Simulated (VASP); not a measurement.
# Sr3SbP (Pm-3m) in VASP: a series of runs, part 2 of 2

VASP 6.6.1. Earlier steps stand in the parts before.

### 3 Single point, PBEsol

Input file INCAR:

```
SYSTEM = Sr3SbP
PREC     = Accurate       ! precision mode
ENCUT    = 520            ! plane-wave cutoff, eV
EDIFF    = 1E-6           ! SCF threshold, eV
ISMEAR   = 0              ! smearing method
SIGMA    = 0.01           ! smearing width, eV
LREAL    = .False.        ! projectors in reciprocal space
LASPH    = .True.         ! aspherical terms in the spheres
NELM     = 100            ! most SCF steps
ALGO     = Normal         ! electronic algorithm
ISIF     = 2              ! what is computed and relaxed
LWAVE    = .False.        ! write WAVECAR
LCHARG   = .False.        ! write CHGCAR
GGA      = PS             ! functional
NBANDS   = 28             ! bands
```

Input file KPOINTS:

```
Automatic mesh
0
Gamma
  2 2 2
  0 0 0
```

Input file POSCAR:

```
Sr3SbP
1.0
    5.7400000000      0.0000000000      0.0000000000
    0.0000000000      5.7400000000      0.0000000000
    0.0000000000      0.0000000000      5.7400000000
Sr Sb P
3 1 1
Direct
    0.0000000000      0.5000000000      0.5000000000
    0.5000000000      0.0000000000      0.5000000000
    0.5000000000      0.5000000000      0.0000000000
    0.0000000000      0.0000000000      0.0000000000
    0.5000000000      0.5000000000      0.5000000000
```

Potentials or basis: VASP PAW PBE potentials, release 64 (Sr_sv, Sb, P).

Started as:

```
> cat potpaw_PBE.64/Sr_sv/POTCAR potpaw_PBE.64/Sb/POTCAR potpaw_PBE.64/P/POTCAR > POTCAR
> mpirun -np 1 vasp_std > vasp.out
```

OUTCAR:

```text
SYSTEM = Sr3SbP
   PREC = Accurate
   ENCUT = 520
   EDIFF = 1E-6
   ISMEAR = 0
   LREAL = .False.
   LASPH = .True.
   NELM = 100
   ISIF = 2
   GGA = PS

 ion  position               nearest neighbor table
   1  0.000  0.500  0.500-   5 2.87   5 2.87   4 4.06   2 4.06   3 4.06   4 4.06   2 4.06   4 4.06
                             4 4.06   2 4.06   3 4.06   3 4.06   3 4.06   2 4.06
   2  0.500  0.000  0.500-   5 2.87   5 2.87   4 4.06   1 4.06   3 4.06   4 4.06   1 4.06   3 4.06
                             3 4.06   3 4.06   1 4.06   4 4.06   4 4.06   1 4.06
   3  0.500  0.500  0.000-   5 2.87   5 2.87   4 4.06   1 4.06   1 4.06   2 4.06   2 4.06   2 4.06
                             4 4.06   2 4.06   1 4.06   4 4.06   1 4.06   4 4.06
   4  0.000  0.000  0.000-   1 4.06   2 4.06   3 4.06   1 4.06   2 4.06   1 4.06   3 4.06   1 4.06
                             2 4.06   3 4.06   2 4.06   3 4.06
   5  0.500  0.500  0.500-   1 2.87   2 2.87   3 2.87   3 2.87   2 2.87   1 2.87

  LATTYP: Found a simple cubic cell.
 ALAT       =     5.7400000000

  Lattice vectors:

 A1 = (   5.7400000000,   0.0000000000,   0.0000000000)
 A2 = (   0.0000000000,   5.7400000000,   0.0000000000)
 A3 = (   0.0000000000,   0.0000000000,   5.7400000000)

Analysis of symmetry for initial positions (statically):
=====================================================================
 Subroutine PRICEL returns:
 Original cell was already a primitive cell.

 Routine SETGRP: Setting up the symmetry group for a
 simple cubic supercell.

 Subroutine GETGRP returns: Found 48 space group operations
 (whereof 48 operations were pure point group operations)
 out of a pool of 48 trial point group operations.

The static configuration has the point symmetry O_h .

Analysis of symmetry for dynamics (positions and initial velocities):
=====================================================================
 Subroutine PRICEL returns:
 Original cell was already a primitive cell.

 Routine SETGRP: Setting up the symmetry group for a
 simple cubic supercell.

 Subroutine GETGRP returns: Found 48 space group operations
 (whereof 48 operations were pure point group operations)
 out of a pool of 48 trial point group operations.

The dynamic configuration has the point symmetry O_h .

 Subroutine INISYM returns: Found 48 space group operations
 (whereof 48 operations are pure point group operations),
 and found     1 'primitive' translations

----------------------------------------------------------------------------------------

                                     Primitive cell

  volume of cell :     189.1192

  direct lattice vectors                    reciprocal lattice vectors
     5.740000000  0.000000000  0.000000000     0.174216028  0.000000000  0.000000000
     0.000000000  5.740000000  0.000000000     0.000000000  0.174216028  0.000000000
     0.000000000  0.000000000  5.740000000     0.000000000  0.000000000  0.174216028

  length of vectors
     5.740000000  5.740000000  5.740000000     0.174216028  0.174216028  0.174216028

  position of ions in fractional coordinates (direct lattice)
     0.000000000  0.500000000  0.500000000
     0.500000000  0.000000000  0.500000000
     0.500000000  0.500000000  0.000000000
     0.000000000  0.000000000  0.000000000
     0.500000000  0.500000000  0.500000000

  ion indices of the primitive-cell ions
   primitive index   ion index
                 1           1
                 2           2
                 3           3
                 4           4
                 5           5

----------------------------------------------------------------------------------------

 KPOINTS: Automatic mesh

Automatic generation of k-mesh.
 Grid dimensions read from file:
 generate k-points for:    2    2    2

 Generating k-lattice:

  Cartesian coordinates                     Fractional coordinates (reciprocal lattice)
     0.087108014  0.000000000  0.000000000     0.500000000  0.000000000  0.000000000
     0.000000000  0.087108014  0.000000000     0.000000000  0.500000000  0.000000000
     0.000000000  0.000000000  0.087108014     0.000000000  0.000000000  0.500000000

  Length of vectors
     0.087108014  0.087108014  0.087108014

  Shift w.r.t. Gamma in fractional coordinates (k-lattice)
     0.000000000  0.000000000  0.000000000

 Subroutine IBZKPT returns following result:
 ===========================================

 Found      4 irreducible k-points:

 Following reciprocal coordinates:
            Coordinates               Weight
  0.000000  0.000000  0.000000      1.000000
  0.500000  0.000000  0.000000      3.000000
  0.500000  0.500000  0.000000      3.000000
  0.500000  0.500000  0.500000      1.000000
   k-points           NKPTS =      4   k-points in BZ     NKDIM =      4   number of bands    NBANDS=     28
   number of dos      NEDOS =    301   number of ions     NIONS =      5
   total plane-waves  NPLWV = 110592
   dimension x,y,z NGX =    48 NGY =   48 NGZ =   48
   dimension x,y,z NGXF=    96 NGYF=   96 NGZF=   96
   ions per type =               3   1   1
   NGX,Y,Z   is equivalent  to a cutoff of  13.90, 13.90, 13.90 a.u.
   NGXF,Y,Z  is equivalent  to a cutoff of  27.80, 27.80, 27.80 a.u.
 SYSTEM =  Sr3SbP
   PREC   = accura    normal or accurate (medium, high low for compatibility)
   ISTART =      0    job   : 0-new  1-cont  2-samecut
   ICHARG =      2    charge: 1-file 2-atom 10-const
   ISPIN  =      1    spin polarized calculation?
   LNONCOLLINEAR =      F non collinear calculations
   LSORBIT =      F    spin-orbit coupling
   LASPH  =      T    aspherical Exc in radial PAW
   ENCUT  =  520.0 eV  38.22 Ry    6.18 a.u.  10.67 10.67 10.67*2*pi/ulx,y,z
   NELM   =    100;   NELMIN=  2; NELMDL= -5     # of ELM steps
   EDIFF  = 0.1E-05   stopping-criterion for ELM
   LREAL  =      F    real-space projection
[... 7 lines left out ...]
   TEBEG  =    0.0;   TEEND  =   0.0 temperature during run
   PSTRESS=    0.0 pullay stress
   NELECT =      40.0000    total number of electrons
   NUPDOWN=      -1.0000    fix difference up-down
   EMIN   =  10.00;   EMAX   =-10.00  energy-range for DOS
   EFERMI =   0.00;   METHOD = LEGACY
   ISMEAR =     0;   SIGMA  =   0.01  broadening in eV -4-tet -1-fermi 0-gaus
   EFERMI_NEDOS =   21; number of points for ismear=-14 and -15
   IALGO  =     38    algorithm
   IMIX   =      4    mixing-type and parameters
     AMIX     =   0.40;   BMIX     =  1.00
     AMIX_MAG =   1.60;   BMIX_MAG =  1.00
  volume/ion in A,a.u.               =      37.82       255.25
  Fermi-wavevector in a.u.,A,eV,Ry     =   0.975400  1.843240 12.944664  0.951406
  Thomas-Fermi vector in A             =   2.105937
   LORBIT       =      0    0 simple, 1 ext, 2 COOP (PROOUT), +10 PAW based schemes
   GGA     = PS    functional components
   LHFCALC =     F    Hartree Fock is set to
   AEXX    =    0.0000 exact exchange contribution
   IVDW    =     0    specifies the selected vdW correction
   LEPSILON=     F    determine dielectric tensor
   LRPA    =     F    only Hartree local field effects (RPA)
 non-spin polarized calculation
 Gauss-broadening in eV      SIGMA  =   0.01
  energy-cutoff  :      520.00
  volume of cell :      189.12
 maximum number of plane-waves:      5112
 NGX is ok and might be reduce to    48
   NGX = 21   NGY = 21   NGZ = 21

 number of electron      40.0000001 magnetization

 Free energy of the ion-electron system (eV)
  ---------------------------------------------------
  ext. energy  EPLUGINS =         0.00000000
  ---------------------------------------------------
  free energy    TOTEN  =       -19.77239859 eV

  energy without entropy =      -19.77239859  energy(sigma->0) =      -19.77239859

 E-fermi :   2.6806     XC(G=0):  -8.2837

 val. band max:        2.5863508572   @ k =   0.0000   0.0000   0.0000
 cond. band min:       2.7666666056   @ k =   0.0000   0.0000   0.0000
 fundamental gap:      0.1803157485
 Fermi energy:         2.6805955911

 k-point     1 :       0.0000    0.0000    0.0000
  band No.  band energies     occupation
      1     -33.0784      2.00000
      2     -33.0472      2.00000
      3     -33.0472      2.00000
      4     -15.2511      2.00000
      5     -15.2511      2.00000
      6     -15.2511      2.00000
[... 113 lines left out ...]
     27       5.5761      0.00000
     28       6.9541      0.00000

------------------------ aborting loop because EDIFF is reached ----------------------------------------

  FORCE on cell =-STRESS in cart. coord.  units (eV):
  Direction    XX          YY          ZZ          XY          YZ          ZX
  --------------------------------------------------------------------------------------
  -------------------------------------------------------------------------------------
  Total       -0.6937347     -0.6937347     -0.6937347      0.0000000     -0.0000000      0.0000000
  in kB       -5.8771706     -5.8771706     -5.8771706      0.0000000     -0.0000000      0.0000000
  external PRESSURE =      -5.8771706 kB  Pullay stress =       0.0000000 kB

 VOLUME and BASIS-vectors are now :
 -----------------------------------------------------------------------------
  energy-cutoff  :      520.00
  volume of cell :      189.12
      direct lattice vectors                 reciprocal lattice vectors
     5.740000000  0.000000000  0.000000000     0.174216028  0.000000000  0.000000000
     0.000000000  5.740000000  0.000000000     0.000000000  0.174216028  0.000000000
     0.000000000  0.000000000  5.740000000     0.000000000  0.000000000  0.174216028

 POSITION                                       TOTAL-FORCE (eV/Angst)
 -----------------------------------------------------------------------------------
      0.00000      2.87000      2.87000         0.000000      0.000000      0.000000
      2.87000      0.00000      2.87000         0.000000      0.000000      0.000000
      2.87000      2.87000      0.00000         0.000000      0.000000      0.000000
      0.00000      0.00000      0.00000         0.000000      0.000000      0.000000
      2.87000      2.87000      2.87000         0.000000      0.000000      0.000000
 -----------------------------------------------------------------------------------
    total drift:                                0.000000      0.000000     -0.000000

  FREE ENERGIE OF THE ION-ELECTRON SYSTEM (eV)
  ---------------------------------------------------
  free  energy   TOTEN  =       -19.7723985914 eV

  energy  without entropy=      -19.7723985914  energy(sigma->0) =      -19.77239859
```

Wall time 17 s (1 thread of Intel Xeon 6975P-C (Granite Rapids), shared host); peak memory 0.32 GiB.

Results:

| Item | Value |
| --- | --- |
| Free energy | -19.7724 eV |
| Pressure | -0.6 GPa |
| Band gap on the k mesh | 0.18 eV, direct |

Caveat: the k points lie up to 0.55 Å⁻¹ apart; the PAW data sets were made with another functional, which shifts forces and pressure a little; spin-orbit coupling is left out, which moves the levels of the heavy elements.
